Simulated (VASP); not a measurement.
# ZrHg (P4/mmm) in VASP: a series of runs

One crystal, ZrHg, is run at these levels: PBEsol; tasks: single point, relaxation of cell and atoms.

Everything below comes from runs of VASP 6.6.1. Logs are shortened: lines on timing, memory, paths and dates and some standing lists are left out, and cuts for length are marked.

## 1. The crystal as given

The structure is tetragonal, space group P4/mmm (No. 123). Conventional cell: a = 3.103 Å, b = 3.103 Å, c = 4.253 Å, α = 90.00°, β = 90.00°, γ = 90.00°. Zr (site symmetry 4/mmm) has 8 Hg at 3.06 Å and 4 Zr at 3.10 Å as nearest neighbours. Hg (site symmetry 4/mmm) is surrounded by 8 Zr at 3.06 Å and 4 Hg at 3.10 Å.

## 2. Single point, PBEsol

INCAR

```
PREC     = Accurate       # precision mode
ENCUT    = 520            # plane-wave cutoff, eV
EDIFF    = 1E-6           # SCF threshold, eV
ISMEAR   = 0              # smearing method
SIGMA    = 0.1            # smearing width, eV
LREAL    = False          # projectors in reciprocal space
LASPH    = True           # aspherical terms in the spheres
NELM     = 100            # most SCF steps
ALGO     = Normal         # electronic algorithm
ISIF     = 2              # what is computed and relaxed
LWAVE    = False          # write WAVECAR
LCHARG   = False          # write CHGCAR
GGA      = PS             # functional
NBANDS   = 19             # bands
```

KPOINTS

```
regular mesh
0
Gamma
  14 14 10
```

POSCAR

```
ZrHg
1.0
    3.1027469878      0.0000000000      0.0000000000
    0.0000000000      3.1027469878      0.0000000000
    0.0000000000      0.0000000000      4.2529879147
Zr Hg
1 1
Direct
    0.5000000000      0.5000000000      0.5000000000
    0.0000000000      0.0000000000      0.0000000000
```

Potentials or basis: VASP PAW PBE potentials, release 64 (Zr_sv, Hg).

Command:

```bash
cat potpaw_PBE.64/Zr_sv/POTCAR potpaw_PBE.64/Hg/POTCAR > POTCAR
mpirun -np 1 vasp_std > vasp.out
```

OUTCAR:

```text
PREC = Accurate
   ENCUT = 520
   EDIFF = 1E-6
   ISMEAR = 0
   LREAL = False
   LASPH = True
   NELM = 100
   ISIF = 2
   GGA = PS

 ion  position               nearest neighbor table
   1  0.500  0.500  0.500-   2 3.06   2 3.06   2 3.06   2 3.06   2 3.06   2 3.06   2 3.06   2 3.06

   2  0.000  0.000  0.000-   1 3.06   1 3.06   1 3.06   1 3.06   1 3.06   1 3.06   1 3.06   1 3.06

  LATTYP: Found a simple tetragonal cell.
 ALAT       =     3.1027469878
 C/A-ratio  =     1.3707169587

  Lattice vectors:

 A1 = (   3.1027469878,   0.0000000000,   0.0000000000)
 A2 = (   0.0000000000,   3.1027469878,   0.0000000000)
 A3 = (   0.0000000000,   0.0000000000,   4.2529879147)

Analysis of symmetry for initial positions (statically):
=====================================================================
 Subroutine PRICEL returns:
 Original cell was already a primitive cell.

 Routine SETGRP: Setting up the symmetry group for a
 simple tetragonal supercell.

 Subroutine GETGRP returns: Found 16 space group operations
 (whereof 16 operations were pure point group operations)
 out of a pool of 16 trial point group operations.

The static configuration has the point symmetry D_4h.

Analysis of symmetry for dynamics (positions and initial velocities):
=====================================================================
 Subroutine PRICEL returns:
 Original cell was already a primitive cell.

 Routine SETGRP: Setting up the symmetry group for a
 simple tetragonal supercell.

 Subroutine GETGRP returns: Found 16 space group operations
 (whereof 16 operations were pure point group operations)
 out of a pool of 16 trial point group operations.

The dynamic configuration has the point symmetry D_4h.

 Subroutine INISYM returns: Found 16 space group operations
 (whereof 16 operations are pure point group operations),
 and found     1 'primitive' translations

----------------------------------------------------------------------------------------

                                     Primitive cell

  volume of cell :      40.9437

  direct lattice vectors                    reciprocal lattice vectors
     3.102746988  0.000000000  0.000000000     0.322295051  0.000000000  0.000000000
     0.000000000  3.102746988  0.000000000     0.000000000  0.322295051  0.000000000
     0.000000000  0.000000000  4.252987915     0.000000000  0.000000000  0.235128813

  length of vectors
     3.102746988  3.102746988  4.252987915     0.322295051  0.322295051  0.235128813

  position of ions in fractional coordinates (direct lattice)
     0.500000000  0.500000000  0.500000000
     0.000000000  0.000000000  0.000000000

  ion indices of the primitive-cell ions
   primitive index   ion index
                 1           1
                 2           2

----------------------------------------------------------------------------------------

 KPOINTS: regular mesh

Automatic generation of k-mesh.
 Grid dimensions read from file:
 generate k-points for:   14   14   10

 Generating k-lattice:

  Cartesian coordinates                     Fractional coordinates (reciprocal lattice)
     0.023021075  0.000000000  0.000000000     0.071428571  0.000000000  0.000000000
     0.000000000  0.023021075  0.000000000     0.000000000  0.071428571  0.000000000
     0.000000000  0.000000000  0.023512881     0.000000000  0.000000000  0.100000000

  Length of vectors
     0.023021075  0.023021075  0.023512881

  Shift w.r.t. Gamma in fractional coordinates (k-lattice)
     0.000000000  0.000000000  0.000000000

 Subroutine IBZKPT returns following result:
 ===========================================

 Found    216 irreducible k-points:

 Following reciprocal coordinates:
            Coordinates               Weight
  0.000000  0.000000  0.000000      1.000000
  0.071429  0.000000  0.000000      4.000000
  0.142857  0.000000  0.000000      4.000000
  0.214286  0.000000  0.000000      4.000000
  0.285714  0.000000  0.000000      4.000000
  0.357143  0.000000  0.000000      4.000000
[... 16 lines left out ...]
  0.285714  0.214286  0.000000      8.000000
  0.357143  0.214286  0.000000      8.000000
 [... further k-points ...]
   k-points           NKPTS =    216   k-points in BZ     NKDIM =    216   number of bands    NBANDS=     19
   number of dos      NEDOS =    301   number of ions     NIONS =      2
   total plane-waves  NPLWV =  18432
   dimension x,y,z NGX =    24 NGY =   24 NGZ =   32
   dimension x,y,z NGXF=    48 NGYF=   48 NGZF=   64
   ions per type =               1   1
   NGX,Y,Z   is equivalent  to a cutoff of  12.86, 12.86, 12.51 a.u.
   NGXF,Y,Z  is equivalent  to a cutoff of  25.72, 25.72, 25.02 a.u.
 SYSTEM =  unknown system
   PREC   = accura    normal or accurate (medium, high low for compatibility)
   ISTART =      0    job   : 0-new  1-cont  2-samecut
   ICHARG =      2    charge: 1-file 2-atom 10-const
   ISPIN  =      1    spin polarized calculation?
   LNONCOLLINEAR =      F non collinear calculations
   LSORBIT =      F    spin-orbit coupling
   LASPH  =      T    aspherical Exc in radial PAW
   ENCUT  =  520.0 eV  38.22 Ry    6.18 a.u.   5.77  5.77  7.91*2*pi/ulx,y,z
   NELM   =    100;   NELMIN=  2; NELMDL= -5     # of ELM steps
   EDIFF  = 0.1E-05   stopping-criterion for ELM
   LREAL  =      F    real-space projection
   EDIFFG = 0.1E-04   stopping-criterion for IOM
   NSW    =      0    number of steps for IOM
   IBRION =     -1    ionic relax: 0-MD 1-quasi-New 2-CG
   NFREE  =      0    steps in history (QN), initial steepest desc. (CG)
   ISIF   =      2    stress and relaxation
   ISYM   =      2    0-nonsym 1-usesym 2-fastsym
   POTIM  = 0.5000    time-step for ionic-motion
   TEBEG  =    0.0;   TEEND  =   0.0 temperature during run
   PSTRESS=    0.0 pullay stress
   NELECT =      24.0000    total number of electrons
   NUPDOWN=      -1.0000    fix difference up-down
   EMIN   =  10.00;   EMAX   =-10.00  energy-range for DOS
   EFERMI =   0.00;   METHOD = LEGACY
   ISMEAR =     0;   SIGMA  =   0.10  broadening in eV -4-tet -1-fermi 0-gaus
   EFERMI_NEDOS =   21; number of points for ismear=-14 and -15
   IALGO  =     38    algorithm
   IMIX   =      4    mixing-type and parameters
     AMIX     =   0.40;   BMIX     =  1.00
     AMIX_MAG =   1.60;   BMIX_MAG =  1.00
  volume/ion in A,a.u.               =      20.47       138.15
  Fermi-wavevector in a.u.,A,eV,Ry     =   1.370092  2.589098 25.540192  1.877151
  Thomas-Fermi vector in A             =   2.495909
   LORBIT       =      0    0 simple, 1 ext, 2 COOP (PROOUT), +10 PAW based schemes
   GGA     = PS    functional components
   LHFCALC =     F    Hartree Fock is set to
   AEXX    =    0.0000 exact exchange contribution
   IVDW    =     0    specifies the selected vdW correction
   LEPSILON=     F    determine dielectric tensor
   LRPA    =     F    only Hartree local field effects (RPA)
 non-spin polarized calculation
 Gauss-broadening in eV      SIGMA  =   0.10
  energy-cutoff  :      520.00
  volume of cell :       40.94
 maximum number of plane-waves:      1136
 NGX is ok and might be reduce to    24
   NGX = 11   NGY = 11   NGZ = 15

 number of electron      24.0000000 magnetization

 Free energy of the ion-electron system (eV)
  ---------------------------------------------------
  ext. energy  EPLUGINS =         0.00000000
  ---------------------------------------------------
  free energy    TOTEN  =       -10.25754904 eV

  energy without entropy =      -10.24604465  energy(sigma->0) =      -10.25179685

 E-fermi :   7.1897     XC(G=0): -11.8585

 val. band max:        7.1882835711   @ k =   0.2857   0.2857   0.0000
 cond. band min:       7.1901998523   @ k =   0.2143   0.0000   0.0000
 fundamental gap:      0.0019162812
 Fermi energy:         7.1897439595

 k-point     1 :       0.0000    0.0000    0.0000
  band No.  band energies     occupation
      1     -41.6329      2.00000
      2     -19.8286      2.00000
      3     -19.2929      2.00000
      4     -19.2929      2.00000
      5      -1.8524      2.00000
      6      -1.1856      2.00000
[... 11 lines left out ...]
     18      15.3230      0.00000
     19      15.5537      0.00000

 k-point     2 :       0.0714    0.0000    0.0000
  band No.  band energies     occupation
      1     -41.6295      2.00000
      2     -19.8249      2.00000
      3     -19.3300      2.00000
      4     -19.2898      2.00000
      5      -1.7517      2.00000
      6      -1.1421      2.00000
[... 11 lines left out ...]
     18      15.6144      0.00000
     19      16.1678      0.00000

 k-point     3 :       0.1429    0.0000    0.0000
  band No.  band energies     occupation
      1     -41.6199      2.00000
      2     -19.8147      2.00000
      3     -19.4327      2.00000
      4     -19.2813      2.00000
      5      -1.4926      2.00000
      6      -0.9816      2.00000
[... 11 lines left out ...]
     18      16.3433      0.00000
     19      16.4176      0.00000

 k-point     4 :       0.2143    0.0000    0.0000
  band No.  band energies     occupation
      1     -41.6059      2.00000
      2     -19.7998      2.00000
      3     -19.5781      2.00000
      4     -19.2689      2.00000
      5      -1.2439      2.00000
      6      -0.5793      2.00000
[... 11 lines left out ...]
     18      16.3363      0.00000
     19      17.3225      0.00000

 k-point     5 :       0.2857    0.0000    0.0000
  band No.  band energies     occupation
      1     -41.5903      2.00000
      2     -19.7832      2.00000
      3     -19.7357      2.00000
      4     -19.2552      2.00000
      5      -1.0938      2.00000
      6      -0.3165      2.00000
[... 11 lines left out ...]
     18      16.0343      0.00000
     19      18.4679      0.00000
[... 334 lines left out ...]
      2     -19.9816      2.00000
      3     -19.7378      2.00000
      4     -19.3607      2.00000
      5      -0.5887      2.00000
      6      -0.5883      2.00000
[... 11 lines left out ...]
     18      17.4339      0.00000
     19      17.5532      0.00000

 k-point    22 :       0.2143    0.2143    0.0000
  band No.  band energies     occupation
      1     -41.5793      2.00000
      2     -19.7691      2.00000
      3     -19.5591      2.00000
      4     -19.5337      2.00000
      5      -0.5333      2.00000
      6      -0.4679      2.00000
[... 11 lines left out ...]
     18      14.1298      0.00000
     19      17.5569      0.00000

 k-point    23 :       0.2857    0.2143    0.0000
  band No.  band energies     occupation
      1     -41.5640      2.00000
      2     -19.7514      2.00000
      3     -19.7009      2.00000
      4     -19.5272      2.00000
      5      -0.4996      2.00000
      6      -0.4032      2.00000
[... 11 lines left out ...]
     18      14.8030      0.00000
     19      17.5295      0.00000

 k-point    24 :       0.3571    0.2143    0.0000
  band No.  band energies     occupation
      1     -41.5501      2.00000
      2     -19.8356      2.00000
      3     -19.7354      2.00000
      4     -19.5114      2.00000
      5      -0.5283      2.00000
      6      -0.5280      2.00000
[... 11 lines left out ...]
     18      15.5061      0.00000
     19      17.3676      0.00000

 [... further k-points ...]
[... 5 lines left out ...]
  --------------------------------------------------------------------------------------
  -------------------------------------------------------------------------------------
  Total        0.1052971      0.1052971      0.0920380      0.0000000      0.0000000      0.0000000
  in kB        4.1204075      4.1204075      3.6015630      0.0000000      0.0000000      0.0000000
  external PRESSURE =       3.9474593 kB  Pullay stress =       0.0000000 kB

 VOLUME and BASIS-vectors are now :
 -----------------------------------------------------------------------------
  energy-cutoff  :      520.00
  volume of cell :       40.94
      direct lattice vectors                 reciprocal lattice vectors
     3.102746988  0.000000000  0.000000000     0.322295051  0.000000000  0.000000000
     0.000000000  3.102746988  0.000000000     0.000000000  0.322295051  0.000000000
     0.000000000  0.000000000  4.252987915     0.000000000  0.000000000  0.235128813

 POSITION                                       TOTAL-FORCE (eV/Angst)
 -----------------------------------------------------------------------------------
      1.55137      1.55137      2.12649         0.000000      0.000000      0.000000
      0.00000      0.00000      0.00000         0.000000      0.000000      0.000000
 -----------------------------------------------------------------------------------
    total drift:                                0.000000      0.000000     -0.000000

  FREE ENERGIE OF THE ION-ELECTRON SYSTEM (eV)
  ---------------------------------------------------
  free  energy   TOTEN  =       -10.2575490388 eV

  energy  without entropy=      -10.2460446518  energy(sigma->0) =      -10.25179685
```

Wall time 35 s (1 thread of Intel Xeon 6975P-C (Granite Rapids), shared host); peak memory 0.29 GiB.

Results:

```
Free energy            : -10.2575 eV
Pressure               : 0.4 GPa
Band gap on the k mesh : none (metal or under the smearing width)
```

Levels at points of the mesh, in eV from the Fermi level:
| k point | band 9 | band 10 | band 11 | band 12 | band 13 | band 14 | band 15 | band 16 |
| --- | --- | --- | --- | --- | --- | --- | --- | --- |
| (0.00, 0.00, 0.00) | -7.11 | -6.65 | -0.90 | -0.68 | 1.31 | 3.41 | 3.41 | 4.51 |
| (0.50, 0.00, 0.00) | -6.94 | -3.75 | -3.60 | -1.57 | -0.64 | 1.82 | 3.21 | 6.34 |
| (0.50, 0.50, 0.00) | -6.02 | -2.86 | 0.58 | 0.58 | 1.61 | 1.61 | 1.98 | 4.49 |
| (0.00, 0.00, 0.50) | -6.63 | -6.40 | -4.55 | -1.22 | 1.06 | 2.05 | 2.05 | 4.41 |
| (0.50, 0.00, 0.50) | -7.07 | -4.21 | -1.42 | -0.52 | -0.07 | 2.54 | 3.07 | 3.49 |
| (0.50, 0.50, 0.50) | -6.02 | -2.83 | -2.14 | -2.14 | 0.14 | 2.76 | 6.07 | 6.94 |

Caveat: the PAW data sets were made with another functional, which shifts forces and pressure a little.

## 3. Relaxation of cell and atoms, PBEsol

This run uses another cell than the first one, of 20.65 Å³/atom, 1.009 times its volume.

INCAR

```
PREC = Accurate ; ENCUT = 600
EDIFF = 1E-6 ; ISMEAR = 0
SIGMA = 0.1 ; LREAL = F
LASPH = T ; NELM = 100
ALGO = Normal ; ISIF = 3
LWAVE = F ; LCHARG = F
GGA = PS ; IBRION = 2
NSW = 100 ; EDIFFG = -0.005
```

KPOINTS

```
Automatic mesh
0
Gamma
  14 14 10
```

POSCAR

```
ZrHg
1.0
    3.1470000000      0.0000000000      0.0000000000
    0.0000000000      3.1470000000      0.0000000000
    0.0000000000      0.0000000000      4.1700000000
Zr Hg
1 1
Direct
    0.5000000000      0.5000000000      0.5000000000
    0.0000000000      0.0000000000      0.0000000000
```

Potentials or basis: VASP PAW PBE potentials, release 64 (Zr_sv, Hg).

Command:

```bash
cat potpaw_PBE.64/Zr_sv/POTCAR potpaw_PBE.64/Hg/POTCAR > POTCAR
mpirun -np 1 vasp_std > vasp.out
```

Run time: 4.5 min. Hardware: 1 thread of Intel Xeon 6975P-C (Granite Rapids), shared host; peak memory 0.35 GiB.

It converged, with:

| Item | Value |
| --- | --- |
| Free energy | -10.2578 eV |
| Relaxed volume | 20.56 Å³/atom |
| Relaxed cell | a = 3.109 Å, b = 3.109 Å, c = 4.253 Å, α = 90.00°, β = 90.00°, γ = 90.00° |
| Space group after relaxing (to 0.05 Å) | P4/mmm (No. 123) |
| Energy gained by relaxing | 2.3 meV/atom |
| Ionic steps | 8 |
| Pressure after relaxing | 0.0 GPa |
| Band gap on the k mesh | none (metal or under the smearing width) |

Step by step:
| step | energy change (eV) | largest force (eV/Å) | pressure (GPa) | volume (Å³) |
| --- | --- | --- | --- | --- |
| 1 | 0.0000 | 0.0000 | -0.24 | 41.30 |
| 2 | -0.0020 | 0.0000 | 0.21 | 41.11 |
| 3 | -0.0033 | 0.0000 | 1.01 | 40.79 |
| 4 | -0.0040 | 0.0000 | 0.75 | 40.86 |
| 5 | -0.0043 | 0.0000 | 0.39 | 40.96 |
| 6 | -0.0046 | 0.0000 | 0.27 | 41.02 |
| 7 | -0.0046 | 0.0000 | -0.11 | 41.15 |
| 8 | -0.0046 | 0.0000 | -0.01 | 41.11 |

Final structure:
```
Zr Hg
1.0
     3.10913    0.00000    0.00000
     0.00000    3.10913    0.00000
     0.00000    0.00000    4.25317
Zr Hg
1 1
Direct
  0.50000 0.50000 0.50000
  0.00000 0.00000 0.00000
```

Levels at points of the mesh, in eV from the Fermi level:
| k point | band 8 | band 9 | band 10 | band 11 | band 12 | band 13 | band 14 | band 15 | band 16 |
| --- | --- | --- | --- | --- | --- | --- | --- | --- | --- |
| (0.00, 0.00, 0.00) | -7.10 | -7.10 | -6.64 | -0.89 | -0.67 | 1.32 | 3.39 | 3.39 | 4.48 |
| (0.50, 0.00, 0.00) | -7.18 | -6.93 | -3.74 | -3.61 | -1.55 | -0.63 | 1.81 | 3.19 | 6.30 |
| (0.50, 0.50, 0.00) | -7.57 | -6.02 | -2.86 | 0.57 | 0.57 | 1.61 | 1.61 | 1.96 | 4.47 |
| (0.00, 0.00, 0.50) | -7.01 | -6.63 | -6.38 | -4.53 | -1.21 | 1.08 | 2.04 | 2.04 | 4.38 |
| (0.50, 0.00, 0.50) | -7.06 | -7.05 | -4.21 | -1.40 | -0.51 | -0.08 | 2.53 | 3.06 | 3.46 |
| (0.50, 0.50, 0.50) | -6.84 | -6.02 | -2.81 | -2.13 | -2.13 | 0.11 | 2.75 | 6.03 | 6.90 |

Caveat: the PAW data sets were made with another functional, which shifts forces and pressure a little.

## 4. Single point, PBEsol (uniaxial strain along c, a, b and atoms relaxed: +3.0 %)

INCAR

```
SYSTEM = ZrHg
PREC     = Accurate       ! precision mode
ENCUT    = 520            ! plane-wave cutoff, eV
EDIFF    = 1E-7           ! SCF threshold, eV
ISMEAR   = 0              ! smearing method
SIGMA    = 0.1            ! smearing width, eV
LREAL    = .False.        ! projectors in reciprocal space
LASPH    = .True.         ! aspherical terms in the spheres
NELM     = 100            ! most SCF steps
ALGO     = Normal         ! electronic algorithm
ISIF     = 2              ! what is computed and relaxed
LWAVE    = .False.        ! write WAVECAR
LCHARG   = .True.         ! write CHGCAR
GGA      = PS             ! functional
LELF     = .True.         ! ELF
LVHAR    = .True.       
NBANDS   = 19             ! bands
```

KPOINTS

```
Automatic mesh
0
Gamma
  14 14 10
  0 0 0
```

POSCAR

```
ZrHg
1.0
    3.0665518931      0.0000000000      0.0000000000
    0.0000000000      3.0665518931      0.0000000000
    0.0000000000      0.0000000000      4.3805775521
Zr Hg
1 1
Direct
    0.5000000000      0.5000000000      0.5000000000
    0.0000000000      0.0000000000      0.0000000000
```

Command:

```bash
cat potpaw_PBE.64/Zr_sv/POTCAR potpaw_PBE.64/Hg/POTCAR > POTCAR
mpirun -np 1 vasp_std > vasp.out
```

Wall time 43 s (1 thread of Intel Xeon 6975P-C (Granite Rapids), shared host); peak memory 0.29 GiB.

Results (log left out):

```
Free energy            : -10.2467 eV
Pressure               : -0.6 GPa
Band gap on the k mesh : none (metal or under the smearing width)
```

Stress tensor (GPa, compression positive):
```
 0.41  0.00  0.00
 0.00  0.41  0.00
 0.00  0.00 -2.63
```

Levels at points of the mesh, in eV from the Fermi level:
```
           k point  band 9  band 10  band 11  band 12  band 13  band 14  band 15  band 16
(0.00, 0.00, 0.00)   -7.05    -6.56    -1.01    -0.90     0.88     3.44     3.44     4.67
(0.50, 0.00, 0.00)   -6.88    -3.67    -3.42    -1.75    -0.66     1.95     3.32     6.44
(0.50, 0.50, 0.00)   -5.92    -2.71     0.73     0.73     1.45     1.45     2.11     4.21
(0.00, 0.00, 0.50)   -6.55    -6.52    -4.59    -1.28     0.70     2.26     2.26     4.59
(0.50, 0.00, 0.50)   -6.97    -4.07    -1.48    -0.62    -0.03     2.53     2.91     3.58
(0.50, 0.50, 0.50)   -5.92    -2.86    -2.03    -2.03     0.38     2.60     6.30     6.95
```

Caveat: the PAW data sets were made with another functional, which shifts forces and pressure a little. The run has no spin-orbit coupling, so splittings on Hg are missing.

[end of part 1 of 2]
